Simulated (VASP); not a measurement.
# LiMg (Pm-3m) in VASP: a series of runs, part 2 of 2

VASP 6.6.1. The steps go on from the part before.

## (3) Relaxation of cell and atoms, PBE

This run uses another cell than the first one, of 19.92 Å³/atom, 0.986 times its volume.

Contents of INCAR:

```
SYSTEM = LiMg
PREC     = Accurate       ! precision mode
ENCUT    = 600            ! plane-wave cutoff, eV
EDIFF    = 1E-6           ! SCF threshold, eV
ISMEAR   = 0              ! smearing method
SIGMA    = 0.1            ! smearing width, eV
LREAL    = .False.        ! projectors in reciprocal space
LASPH    = .True.         ! aspherical terms in the spheres
NELM     = 100            ! most SCF steps
ALGO     = Fast           ! electronic algorithm
ISIF     = 3              ! what is computed and relaxed
LWAVE    = .False.        ! write WAVECAR
LCHARG   = .False.        ! write CHGCAR
GGA      = PE             ! functional
IBRION   = 2              ! ionic algorithm
NSW      = 100            ! ionic steps
EDIFFG   = -0.005         ! ionic threshold
```

Contents of KPOINTS:

```
Automatic mesh
0
Gamma
  12 12 12
  0 0 0
```

Contents of POSCAR:

```
LiMg
1.0
    3.4153260000      0.0000000000      0.0000000000
    0.0000000000      3.4153260000      0.0000000000
    0.0000000000      0.0000000000      3.4153260000
Li Mg
1 1
Direct
    0.0000000000      0.0000000000      0.0000000000
    0.5000000000      0.5000000000      0.5000000000
```

Potentials or basis: VASP PAW PBE potentials, release 64 (Li_sv, Mg).

On the command line:

```console
$ cat potpaw_PBE.64/Li_sv/POTCAR potpaw_PBE.64/Mg/POTCAR > POTCAR
$ mpirun -np 1 vasp_std > vasp.out
```

OUTCAR:

```text
SYSTEM = LiMg
   PREC = Accurate
   ENCUT = 600
   EDIFF = 1E-6
   ISMEAR = 0
   LREAL = .False.
   LASPH = .True.
   NELM = 100
   ISIF = 3
   GGA = PE
   IBRION = 2
   NSW = 100
   EDIFFG = -0.005

 ion  position               nearest neighbor table
   1  0.000  0.000  0.000-   2 2.96   2 2.96   2 2.96   2 2.96   2 2.96   2 2.96   2 2.96   2 2.96

   2  0.500  0.500  0.500-   1 2.96   1 2.96   1 2.96   1 2.96   1 2.96   1 2.96   1 2.96   1 2.96

  LATTYP: Found a simple cubic cell.
 ALAT       =     3.4153260000

  Lattice vectors:

 A1 = (   3.4153260000,   0.0000000000,   0.0000000000)
 A2 = (   0.0000000000,   3.4153260000,   0.0000000000)
 A3 = (   0.0000000000,   0.0000000000,   3.4153260000)

Analysis of symmetry for initial positions (statically):
=====================================================================
 Subroutine PRICEL returns:
 Original cell was already a primitive cell.

 Routine SETGRP: Setting up the symmetry group for a
 simple cubic supercell.

 Subroutine GETGRP returns: Found 48 space group operations
 (whereof 48 operations were pure point group operations)
 out of a pool of 48 trial point group operations.

The static configuration has the point symmetry O_h .

Analysis of symmetry for dynamics (positions and initial velocities):
=====================================================================
 Subroutine PRICEL returns:
 Original cell was already a primitive cell.

 Routine SETGRP: Setting up the symmetry group for a
 simple cubic supercell.

 Subroutine GETGRP returns: Found 48 space group operations
 (whereof 48 operations were pure point group operations)
 out of a pool of 48 trial point group operations.

The dynamic configuration has the point symmetry O_h .

 Subroutine INISYM returns: Found 48 space group operations
 (whereof 48 operations are pure point group operations),
 and found     1 'primitive' translations

----------------------------------------------------------------------------------------

                                     Primitive cell

  volume of cell :      39.8379

  direct lattice vectors                    reciprocal lattice vectors
     3.415326000  0.000000000  0.000000000     0.292797818  0.000000000  0.000000000
     0.000000000  3.415326000  0.000000000     0.000000000  0.292797818  0.000000000
     0.000000000  0.000000000  3.415326000     0.000000000  0.000000000  0.292797818

  length of vectors
     3.415326000  3.415326000  3.415326000     0.292797818  0.292797818  0.292797818

  position of ions in fractional coordinates (direct lattice)
     0.000000000  0.000000000  0.000000000
     0.500000000  0.500000000  0.500000000

  ion indices of the primitive-cell ions
   primitive index   ion index
                 1           1
                 2           2

----------------------------------------------------------------------------------------

 KPOINTS: Automatic mesh

Automatic generation of k-mesh.
 Grid dimensions read from file:
 generate k-points for:   12   12   12

 Generating k-lattice:

  Cartesian coordinates                     Fractional coordinates (reciprocal lattice)
[... 46 lines left out ...]
   dimension x,y,z NGXF=    56 NGYF=   56 NGZF=   56
   ions per type =               1   1
   NGX,Y,Z   is equivalent  to a cutoff of  13.63, 13.63, 13.63 a.u.
   NGXF,Y,Z  is equivalent  to a cutoff of  27.26, 27.26, 27.26 a.u.
 SYSTEM =  LiMg
   PREC   = accura    normal or accurate (medium, high low for compatibility)
   ISTART =      0    job   : 0-new  1-cont  2-samecut
   ICHARG =      2    charge: 1-file 2-atom 10-const
   ISPIN  =      1    spin polarized calculation?
   LNONCOLLINEAR =      F non collinear calculations
   LSORBIT =      F    spin-orbit coupling
   LASPH  =      T    aspherical Exc in radial PAW
   ENCUT  =  600.0 eV  44.10 Ry    6.64 a.u.   6.82  6.82  6.82*2*pi/ulx,y,z
   NELM   =    100;   NELMIN=  2; NELMDL= -5     # of ELM steps
   EDIFF  = 0.1E-05   stopping-criterion for ELM
   LREAL  =      F    real-space projection
   EDIFFG = -.5E-02   stopping-criterion for IOM
   NSW    =    100    number of steps for IOM
   IBRION =      2    ionic relax: 0-MD 1-quasi-New 2-CG
   NFREE  =      1    steps in history (QN), initial steepest desc. (CG)
   ISIF   =      3    stress and relaxation
   ISYM   =      2    0-nonsym 1-usesym 2-fastsym
   POTIM  = 0.5000    time-step for ionic-motion
   TEBEG  =    0.0;   TEEND  =   0.0 temperature during run
   PSTRESS=    0.0 pullay stress
   NELECT =       5.0000    total number of electrons
   NUPDOWN=      -1.0000    fix difference up-down
   EMIN   =  10.00;   EMAX   =-10.00  energy-range for DOS
   EFERMI =   0.00;   METHOD = LEGACY
   ISMEAR =     0;   SIGMA  =   0.10  broadening in eV -4-tet -1-fermi 0-gaus
   EFERMI_NEDOS =   21; number of points for ismear=-14 and -15
   IALGO  =     68    algorithm
   IMIX   =      4    mixing-type and parameters
     AMIX     =   0.40;   BMIX     =  1.00
     AMIX_MAG =   1.60;   BMIX_MAG =  1.00
  volume/ion in A,a.u.               =      19.92       134.42
  Fermi-wavevector in a.u.,A,eV,Ry     =   0.819658  1.548929  9.140927  0.671839
  Thomas-Fermi vector in A             =   1.930502
   LORBIT       =      0    0 simple, 1 ext, 2 COOP (PROOUT), +10 PAW based schemes
   GGA     = PE    functional components
   LHFCALC =     F    Hartree Fock is set to
   AEXX    =    0.0000 exact exchange contribution
   IVDW    =     0    specifies the selected vdW correction
   LEPSILON=     F    determine dielectric tensor
   LRPA    =     F    only Hartree local field effects (RPA)
 conjugate gradient relaxation of ions
 non-spin polarized calculation
 RMM-DIIS sequential band-by-band and
 Gauss-broadening in eV      SIGMA  =   0.10
  energy-cutoff  :      600.00
  volume of cell :       39.84
 maximum number of plane-waves:      1357
 NGX is ok and might be reduce to    28
   NGX = 13   NGY = 13   NGZ = 13

--------------------------------------- Ionic step        1  -------------------------------------------

 number of electron       4.9999996 magnetization

 Free energy of the ion-electron system (eV)
  ---------------------------------------------------
  ext. energy  EPLUGINS =         0.00000000
  ---------------------------------------------------
  free energy    TOTEN  =        -3.53690911 eV

  energy without entropy =       -3.53340257  energy(sigma->0) =       -3.53515584

------------------------ aborting loop because EDIFF is reached ----------------------------------------

  FORCE on cell =-STRESS in cart. coord.  units (eV):
  Direction    XX          YY          ZZ          XY          YZ          ZX
  --------------------------------------------------------------------------------------
  -------------------------------------------------------------------------------------
  Total        0.0655308      0.0655308      0.0655308     -0.0000000      0.0000000     -0.0000000
  in kB        2.6354809      2.6354809      2.6354809     -0.0000000      0.0000000     -0.0000000
  external PRESSURE =       2.6354809 kB  Pullay stress =       0.0000000 kB
[... 59 lines left out ...]
--------------------------------------- Ionic step        3  -------------------------------------------

 number of electron       4.9999999 magnetization

 Free energy of the ion-electron system (eV)
  ---------------------------------------------------
  ext. energy  EPLUGINS =         0.00000000
  ---------------------------------------------------
  free energy    TOTEN  =        -3.53725608 eV

  energy without entropy =       -3.53371813  energy(sigma->0) =       -3.53548711

 E-fermi :   1.8197     XC(G=0):  -8.0559

 val. band max:        1.7924310612   @ k =   0.5000   0.3333   0.3333
 cond. band min:       1.9085220446   @ k =   0.3333   0.3333   0.0000
 fundamental gap:      0.1160909835
 Fermi energy:         1.8196802976

 k-point     1 :       0.0000    0.0000    0.0000
  band No.  band energies     occupation
      1     -44.3007      2.00000
      2      -3.7521      2.00000
      3       6.8867      0.00000
      4       6.8867      0.00000
      5       6.8867      0.00000
      6       7.6962      0.00000
[... 199 lines left out ...]
 k-point    24 :       0.4167    0.3333    0.0000
  band No.  band energies     occupation
      1     -44.2976      2.00000
      2      -0.6253      2.00000
      3       1.2766      2.00000
      4       3.7533      0.00000
      5       5.6569      0.00000
      6      10.0951      0.00000

 [... further k-points ...]

------------------------ aborting loop because EDIFF is reached ----------------------------------------

  FORCE on cell =-STRESS in cart. coord.  units (eV):
  Direction    XX          YY          ZZ          XY          YZ          ZX
  --------------------------------------------------------------------------------------
  -------------------------------------------------------------------------------------
  Total       -0.0029624     -0.0029624     -0.0029624     -0.0000000     -0.0000000      0.0000000
  in kB       -0.1178276     -0.1178276     -0.1178276     -0.0000000     -0.0000000      0.0000000
  external PRESSURE =      -0.1178276 kB  Pullay stress =       0.0000000 kB
[... 17 lines left out ...]
  FREE ENERGIE OF THE ION-ELECTRON SYSTEM (eV)
  ---------------------------------------------------
  free  energy   TOTEN  =        -3.5372560843 eV

  energy  without entropy=       -3.5337181284  energy(sigma->0) =       -3.53548711

 reached required accuracy - stopping structural energy minimisation
```

Wall time 19 s (1 thread of Intel Xeon 6975P-C (Granite Rapids), shared host); peak memory 0.18 GiB.

Results:

| Item | Value |
| --- | --- |
| Free energy | -3.5373 eV |
| Relaxed volume | 20.14 Å³/atom |
| Relaxed cell | a = 3.428 Å, b = 3.428 Å, c = 3.428 Å, α = 90.00°, β = 90.00°, γ = 90.00° |
| Space group after relaxing (to 0.05 Å) | Pm-3m (No. 221) |
| Energy gained by relaxing | 0.2 meV/atom |
| Ionic steps | 3 |
| Pressure after relaxing | 0.0 GPa |
| Band gap on the k mesh | none (metal or under the smearing width) |

The path:
```csv
step,energy change (eV),largest force (eV/Å),pressure (GPa),volume (Å³)
1,0.0000,0.0000,0.26,39.84
2,-0.0002,0.0000,0.15,40.03
3,-0.0003,0.0000,-0.01,40.28
```

Final structure:
```
Li Mg
1.0
     3.42795    0.00000    0.00000
     0.00000    3.42795    0.00000
     0.00000    0.00000    3.42795
Li Mg
1 1
Direct
  0.00000 0.00000 0.00000
  0.50000 0.50000 0.50000
```

Caveat: the cutoff is under 1.25 times the usual one of these potentials, so pressure, stress and relaxed cells hold a basis-set (Pulay) error.

## (4) Single point, PBE

This run uses another cell than the first one, of 19.92 Å³/atom, 0.986 times its volume.

Contents of INCAR:

```
SYSTEM = LiMg
PREC     = Accurate       ! precision mode
ENCUT    = 520            ! plane-wave cutoff, eV
EDIFF    = 1E-6           ! SCF threshold, eV
ISMEAR   = 0              ! smearing method
SIGMA    = 0.1            ! smearing width, eV
LREAL    = .False.        ! projectors in reciprocal space
LASPH    = .True.         ! aspherical terms in the spheres
NELM     = 100            ! most SCF steps
ALGO     = Normal         ! electronic algorithm
ISIF     = 2              ! what is computed and relaxed
LWAVE    = .False.        ! write WAVECAR
LCHARG   = .False.        ! write CHGCAR
GGA      = PE             ! functional
NBANDS   = 10             ! bands
```

Contents of KPOINTS:

```
regular mesh
0
Gamma
  6 6 6
  0 0 0
```

POSCAR is that of step 3.

On the command line:

```console
$ cat potpaw_PBE.64/Li_sv/POTCAR potpaw_PBE.64/Mg/POTCAR > POTCAR
$ mpirun -np 1 vasp_std > vasp.out
```

Run time: 4.2 s. Hardware: 1 thread of Intel Xeon 6975P-C (Granite Rapids), shared host; peak memory 0.15 GiB.

It converged, with:

```
Free energy            : -3.4837 eV
Band gap on the k mesh : none (metal or under the smearing width)
```

Levels at points of the mesh, in eV from the Fermi level:
```
           k point  band 1  band 2  band 3  band 4  band 5
(0.00, 0.00, 0.00)  -46.12   -5.62    5.08    5.08    5.08
(0.50, 0.00, 0.00)  -46.11   -3.38   -2.03    7.47    7.47
(0.50, 0.50, 0.00)  -46.11   -0.61   -0.61    0.29    2.14
(0.50, 0.50, 0.50)  -46.11    2.28    2.28    2.28    2.60
```

Caveat: the cutoff is under 1.25 times the usual one of these potentials, so pressure, stress and relaxed cells hold a basis-set (Pulay) error.

## (5) Summary

```tsv
task	cell	k mesh	cutoff (eV)	gap on the mesh (eV)
single point	Pm-3m, 20.2 Å³/atom	12 × 12 × 12	520	none
relaxation of cell and atoms	relaxed	12 × 12 × 12	600	none
single point	Pm-3m, 19.92 Å³/atom	6 × 6 × 6	520	none
```

Alike in all rows: level PBE; potentials or basis VASP PAW PBE potentials, release 64 (Li_sv, Mg); no spin polarisation; smearing gaussian 0.1 eV.

Caveats: the cutoff is under 1.25 times the usual one of these potentials, so pressure, stress and relaxed cells hold a basis-set (Pulay) error.

Absolute energies hang on the potentials; compare differences alone.
